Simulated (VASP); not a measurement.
# Co3S4 (Fd-3m) in VASP: a series of runs, part 2 of 2

VASP 6.6.1. Earlier steps stand in the parts before.

## (3) Single point, PBE, collinear spin, typed start

INCAR reads:

```
SYSTEM = Co3S4
ALGO = Fast
EDIFF = 1E-6
ENCUT = 520
GGA = PE
ISIF = 2
ISMEAR = 0
ISPIN = 2
LASPH = .TRUE.
LCHARG = .FALSE.
LMAXMIX = 4
LORBIT = 11
LREAL = .FALSE.
LWAVE = .FALSE.
MAGMOM = 0 0 0 0 3 3 0 0 0 0 0 0 0 0
NBANDS = 68
NELM = 150
PREC = Accurate
SIGMA = 0.1
```

KPOINTS reads:

```
k-points
0
G
  4 4 4
  0 0 0
```

POSCAR reads:

```
Co3S4
1.0
    0.0000000000      4.6458757941      4.6458757941
    4.6458757941      0.0000000000      4.6458757941
    4.6458757941      4.6458757941      0.0000000000
Co S
6 8
Direct
    0.6250000000      0.6250000000      0.1250000000
    0.6250000000      0.1250000000      0.6250000000
    0.1250000000      0.6250000000      0.6250000000
    0.6250000000      0.6250000000      0.6250000000
    0.2500000000      0.2500000000      0.2500000000
    0.0000000000      0.0000000000      0.0000000000
    0.8677690435      0.8677690435      0.8677690435
    0.8533071305      0.3822309565      0.3822309565
    0.3822309565      0.3822309565      0.8533071305
    0.3822309565      0.8533071305      0.3822309565
    0.8677690435      0.8677690435      0.3966928695
    0.8677690435      0.3966928695      0.8677690435
    0.3822309565      0.3822309565      0.3822309565
    0.3966928695      0.8677690435      0.8677690435
```

Potentials or basis: VASP PAW PBE potentials, release 64 (Co, S).

Run with:

```bash
$ cat potpaw_PBE.64/Co/POTCAR potpaw_PBE.64/S/POTCAR > POTCAR
$ mpirun -np 1 vasp_std > vasp.out
```

OUTCAR:

```text
SYSTEM = Co3S4
   EDIFF = 1E-6
   ENCUT = 520
   GGA = PE
   ISIF = 2
   ISMEAR = 0
   ISPIN = 2
   LASPH = .TRUE.
   LORBIT = 11
   LREAL = .FALSE.
   NELM = 150
   PREC = Accurate

 ion  position               nearest neighbor table
   1  0.625  0.625  0.125-   7 2.26  13 2.26  10 2.26  12 2.26   8 2.26  14 2.26
   2  0.625  0.125  0.625-   7 2.26  13 2.26   9 2.26  11 2.26   8 2.26  14 2.26
   3  0.125  0.625  0.625-   7 2.26  13 2.26  10 2.26  11 2.26  12 2.26   9 2.26
   4  0.625  0.625  0.625-   8 2.26   9 2.26  10 2.26  11 2.26  12 2.26  14 2.26
   5  0.250  0.250  0.250-   8 2.13   9 2.13  10 2.13  13 2.13
   6  0.000  0.000  0.000-  11 2.13  12 2.13  14 2.13   7 2.13
   7  0.868  0.868  0.868-   6 2.13   2 2.26   3 2.26   1 2.26
   8  0.853  0.382  0.382-   5 2.13   4 2.26   1 2.26   2 2.26
   9  0.382  0.382  0.853-   5 2.13   4 2.26   2 2.26   3 2.26
  10  0.382  0.853  0.382-   5 2.13   4 2.26   1 2.26   3 2.26
  11  0.868  0.868  0.397-   6 2.13   4 2.26   2 2.26   3 2.26
  12  0.868  0.397  0.868-   6 2.13   4 2.26   1 2.26   3 2.26
  13  0.382  0.382  0.382-   5 2.13   2 2.26   3 2.26   1 2.26
  14  0.397  0.868  0.868-   6 2.13   4 2.26   1 2.26   2 2.26

  LATTYP: Found a face centered cubic cell.
 ALAT       =     9.2917515882

  Lattice vectors:

 A1 = (   0.0000000000,   4.6458757941,   4.6458757941)
 A2 = (   4.6458757941,   0.0000000000,   4.6458757941)
 A3 = (   4.6458757941,   4.6458757941,   0.0000000000)

Analysis of symmetry for initial positions (statically):
=====================================================================
 Subroutine PRICEL returns:
 Original cell was already a primitive cell.

 Routine SETGRP: Setting up the symmetry group for a
 face centered cubic supercell.

 Subroutine GETGRP returns: Found 48 space group operations
 (whereof 24 operations were pure point group operations)
 out of a pool of 48 trial point group operations.

The static configuration has the point symmetry T_d .
 The point group associated with its full space group is O_h .

Analysis of symmetry for dynamics (positions and initial velocities):
=====================================================================
 Subroutine PRICEL returns:
 Original cell was already a primitive cell.

 Routine SETGRP: Setting up the symmetry group for a
 face centered cubic supercell.

 Subroutine GETGRP returns: Found 48 space group operations
 (whereof 24 operations were pure point group operations)
 out of a pool of 48 trial point group operations.

The dynamic configuration has the point symmetry T_d .
 The point group associated with its full space group is O_h .

Analysis of structural, dynamic, and magnetic symmetry:
=====================================================================
 Subroutine PRICEL returns:
 Original cell was already a primitive cell.

 Routine SETGRP: Setting up the symmetry group for a
 face centered cubic supercell.

 Subroutine GETGRP returns: Found 48 space group operations
 (whereof 24 operations were pure point group operations)
 out of a pool of 48 trial point group operations.

The overall configuration has the point symmetry T_d .
 The point group associated with its full space group is O_h .

 Subroutine INISYM returns: Found 48 space group operations
 (whereof 24 operations are pure point group operations),
 and found     1 'primitive' translations

[... 138 lines left out ...]
 NGX is ok and might be reduce to    50
   NGX = 25   NGY = 25   NGZ = 25

 number of electron     101.9999993 magnetization       0.0003880

 Free energy of the ion-electron system (eV)
  ---------------------------------------------------
  ext. energy  EPLUGINS =         0.00000000
  ---------------------------------------------------
  free energy    TOTEN  =       -81.49203641 eV

  energy without entropy =      -81.45280197  energy(sigma->0) =      -81.47241919

 E-fermi :   7.7486     XC(G=0): -11.3763

 val. band max:        7.7283861853   @ k =  -0.2500   0.5000   0.2500
 cond. band min:       7.7921365934   @ k =   0.5000   0.0000   0.0000
 fundamental gap:      0.0637504081
 Fermi energy:         7.7485841270

 spin component 1

 k-point     1 :       0.0000    0.0000    0.0000
  band No.  band energies     occupation
      1      -7.8084      1.00000
      2      -5.7928      1.00000
      3      -5.5128      1.00000
      4      -5.5128      1.00000
      5      -5.5128      1.00000
      6      -5.2070      1.00000
[... 517 lines left out ...]
     62       9.7715      0.00000
     63      14.6831      0.00000
 Fermi energy:         7.7485841270

 spin component 2

 k-point     1 :       0.0000    0.0000    0.0000
  band No.  band energies     occupation
      1      -7.8084      1.00000
      2      -5.7928      1.00000
      3      -5.5129      1.00000
      4      -5.5129      1.00000
      5      -5.5129      1.00000
      6      -5.2070      1.00000
[... 517 lines left out ...]
     62       9.7715      0.00000
     63      14.6831      0.00000
 [bands above 63 left out]

------------------------ aborting loop because EDIFF is reached ----------------------------------------

  FORCE on cell =-STRESS in cart. coord.  units (eV):
  Direction    XX          YY          ZZ          XY          YZ          ZX
  --------------------------------------------------------------------------------------
  -------------------------------------------------------------------------------------
  Total       -0.2483953     -0.2483953     -0.2483953      0.0000000     -0.0000000      0.0000000
  in kB       -1.9843635     -1.9843635     -1.9843635      0.0000000     -0.0000000      0.0000000
  external PRESSURE =      -1.9843635 kB  Pullay stress =       0.0000000 kB

 VOLUME and BASIS-vectors are now :
 -----------------------------------------------------------------------------
  energy-cutoff  :      520.00
  volume of cell :      200.55
      direct lattice vectors                 reciprocal lattice vectors
     0.000000000  4.645875794  4.645875794    -0.107622335  0.107622335  0.107622335
     4.645875794  0.000000000  4.645875794     0.107622335 -0.107622335  0.107622335
     4.645875794  4.645875794  0.000000000     0.107622335  0.107622335 -0.107622335

 POSITION                                       TOTAL-FORCE (eV/Angst)
 -----------------------------------------------------------------------------------
      3.48441      3.48441      5.80734         0.000000      0.000000      0.000000
      3.48441      5.80734      3.48441         0.000000      0.000000      0.000000
      5.80734      3.48441      3.48441         0.000000      0.000000      0.000000
      5.80734      5.80734      5.80734         0.000000      0.000000      0.000000
      2.32294      2.32294      2.32294         0.000000      0.000000      0.000000
      0.00000      0.00000      0.00000         0.000000      0.000000      0.000000
      8.06309      8.06309      8.06309        -0.015644     -0.015644     -0.015644
      3.55160      5.74016      5.74016         0.015644     -0.015644     -0.015644
      5.74016      5.74016      3.55160        -0.015644     -0.015644      0.015644
      5.74016      3.55160      5.74016        -0.015644      0.015644     -0.015644
      5.87453      5.87453      8.06309         0.015644      0.015644     -0.015644
      5.87453      8.06309      5.87453         0.015644     -0.015644      0.015644
      3.55160      3.55160      3.55160         0.015644      0.015644      0.015644
      8.06309      5.87453      5.87453        -0.015644      0.015644      0.015644
 -----------------------------------------------------------------------------------
    total drift:                               -0.000000      0.000000      0.000000

  FREE ENERGIE OF THE ION-ELECTRON SYSTEM (eV)
  ---------------------------------------------------
  free  energy   TOTEN  =       -81.4920364106 eV

  energy  without entropy=      -81.4528019678  energy(sigma->0) =      -81.47241919

 total charge

# of ion       s       p       d       tot
------------------------------------------
    1        0.442   0.579   7.423   8.443
    2        0.442   0.579   7.423   8.443
    3        0.442   0.579   7.423   8.443
    4        0.442   0.579   7.423   8.443
    5        0.466   0.585   7.446   8.497
    6        0.466   0.585   7.446   8.497
    7        1.343   2.322   0.000   3.665
    8        1.343   2.322   0.000   3.665
    9        1.343   2.322   0.000   3.665
   10        1.343   2.322   0.000   3.665
   11        1.343   2.322   0.000   3.665
   12        1.343   2.322   0.000   3.665
   13        1.343   2.322   0.000   3.665
   14        1.343   2.322   0.000   3.665
--------------------------------------------------
tot         13.441  22.060  44.583  80.084

 magnetization (x)

# of ion       s       p       d       tot
------------------------------------------
    1       -0.000   0.000  -0.000  -0.000
    2       -0.000   0.000  -0.000  -0.000
    3       -0.000   0.000  -0.000  -0.000
    4       -0.000   0.000  -0.000  -0.000
    5       -0.000   0.000   0.000   0.000
    6       -0.000   0.000   0.000   0.000
    7       -0.000  -0.000   0.000  -0.000
    8       -0.000  -0.000   0.000  -0.000
    9       -0.000  -0.000   0.000  -0.000
   10       -0.000  -0.000   0.000  -0.000
   11       -0.000  -0.000   0.000  -0.000
   12       -0.000  -0.000   0.000  -0.000
   13       -0.000  -0.000   0.000  -0.000
   14       -0.000  -0.000   0.000  -0.000
--------------------------------------------------
tot         -0.000  -0.000   0.000   0.000
```

Run time: 7.5 min. Hardware: 1 thread of Intel Xeon Platinum 8488C (Sapphire Rapids), shared host; peak memory 0.51 GiB.

What came out:

```
Free energy                                           : -81.4920 eV
Pressure                                              : -0.2 GPa
Largest force                                         : 0.027 eV/Å
Band gap on the k mesh                                : none (metal or under the smearing width)
Net moment                                            : 0.00 μB per cell
Valence electrons inside the program's atomic spheres : Co 8.44, 8.50; S 3.67
```

Forces in eV/Å, atoms in the order of the input:
```
Co   0.000  0.000  0.000
Co   0.000  0.000  0.000
Co   0.000  0.000  0.000
Co   0.000  0.000  0.000
Co   0.000  0.000  0.000
Co   0.000  0.000  0.000
S   -0.016 -0.016 -0.016
S    0.016 -0.016 -0.016
S   -0.016 -0.016  0.016
S   -0.016  0.016 -0.016
S    0.016  0.016 -0.016
S    0.016 -0.016  0.016
S    0.016  0.016  0.016
S   -0.016  0.016  0.016
```

Caveat: the starting moments collapsed, and a magnetic state may lie lower. With open d or f shells a metallic result of PBE can be an artefact of self-interaction; +U or a hybrid may open a gap.
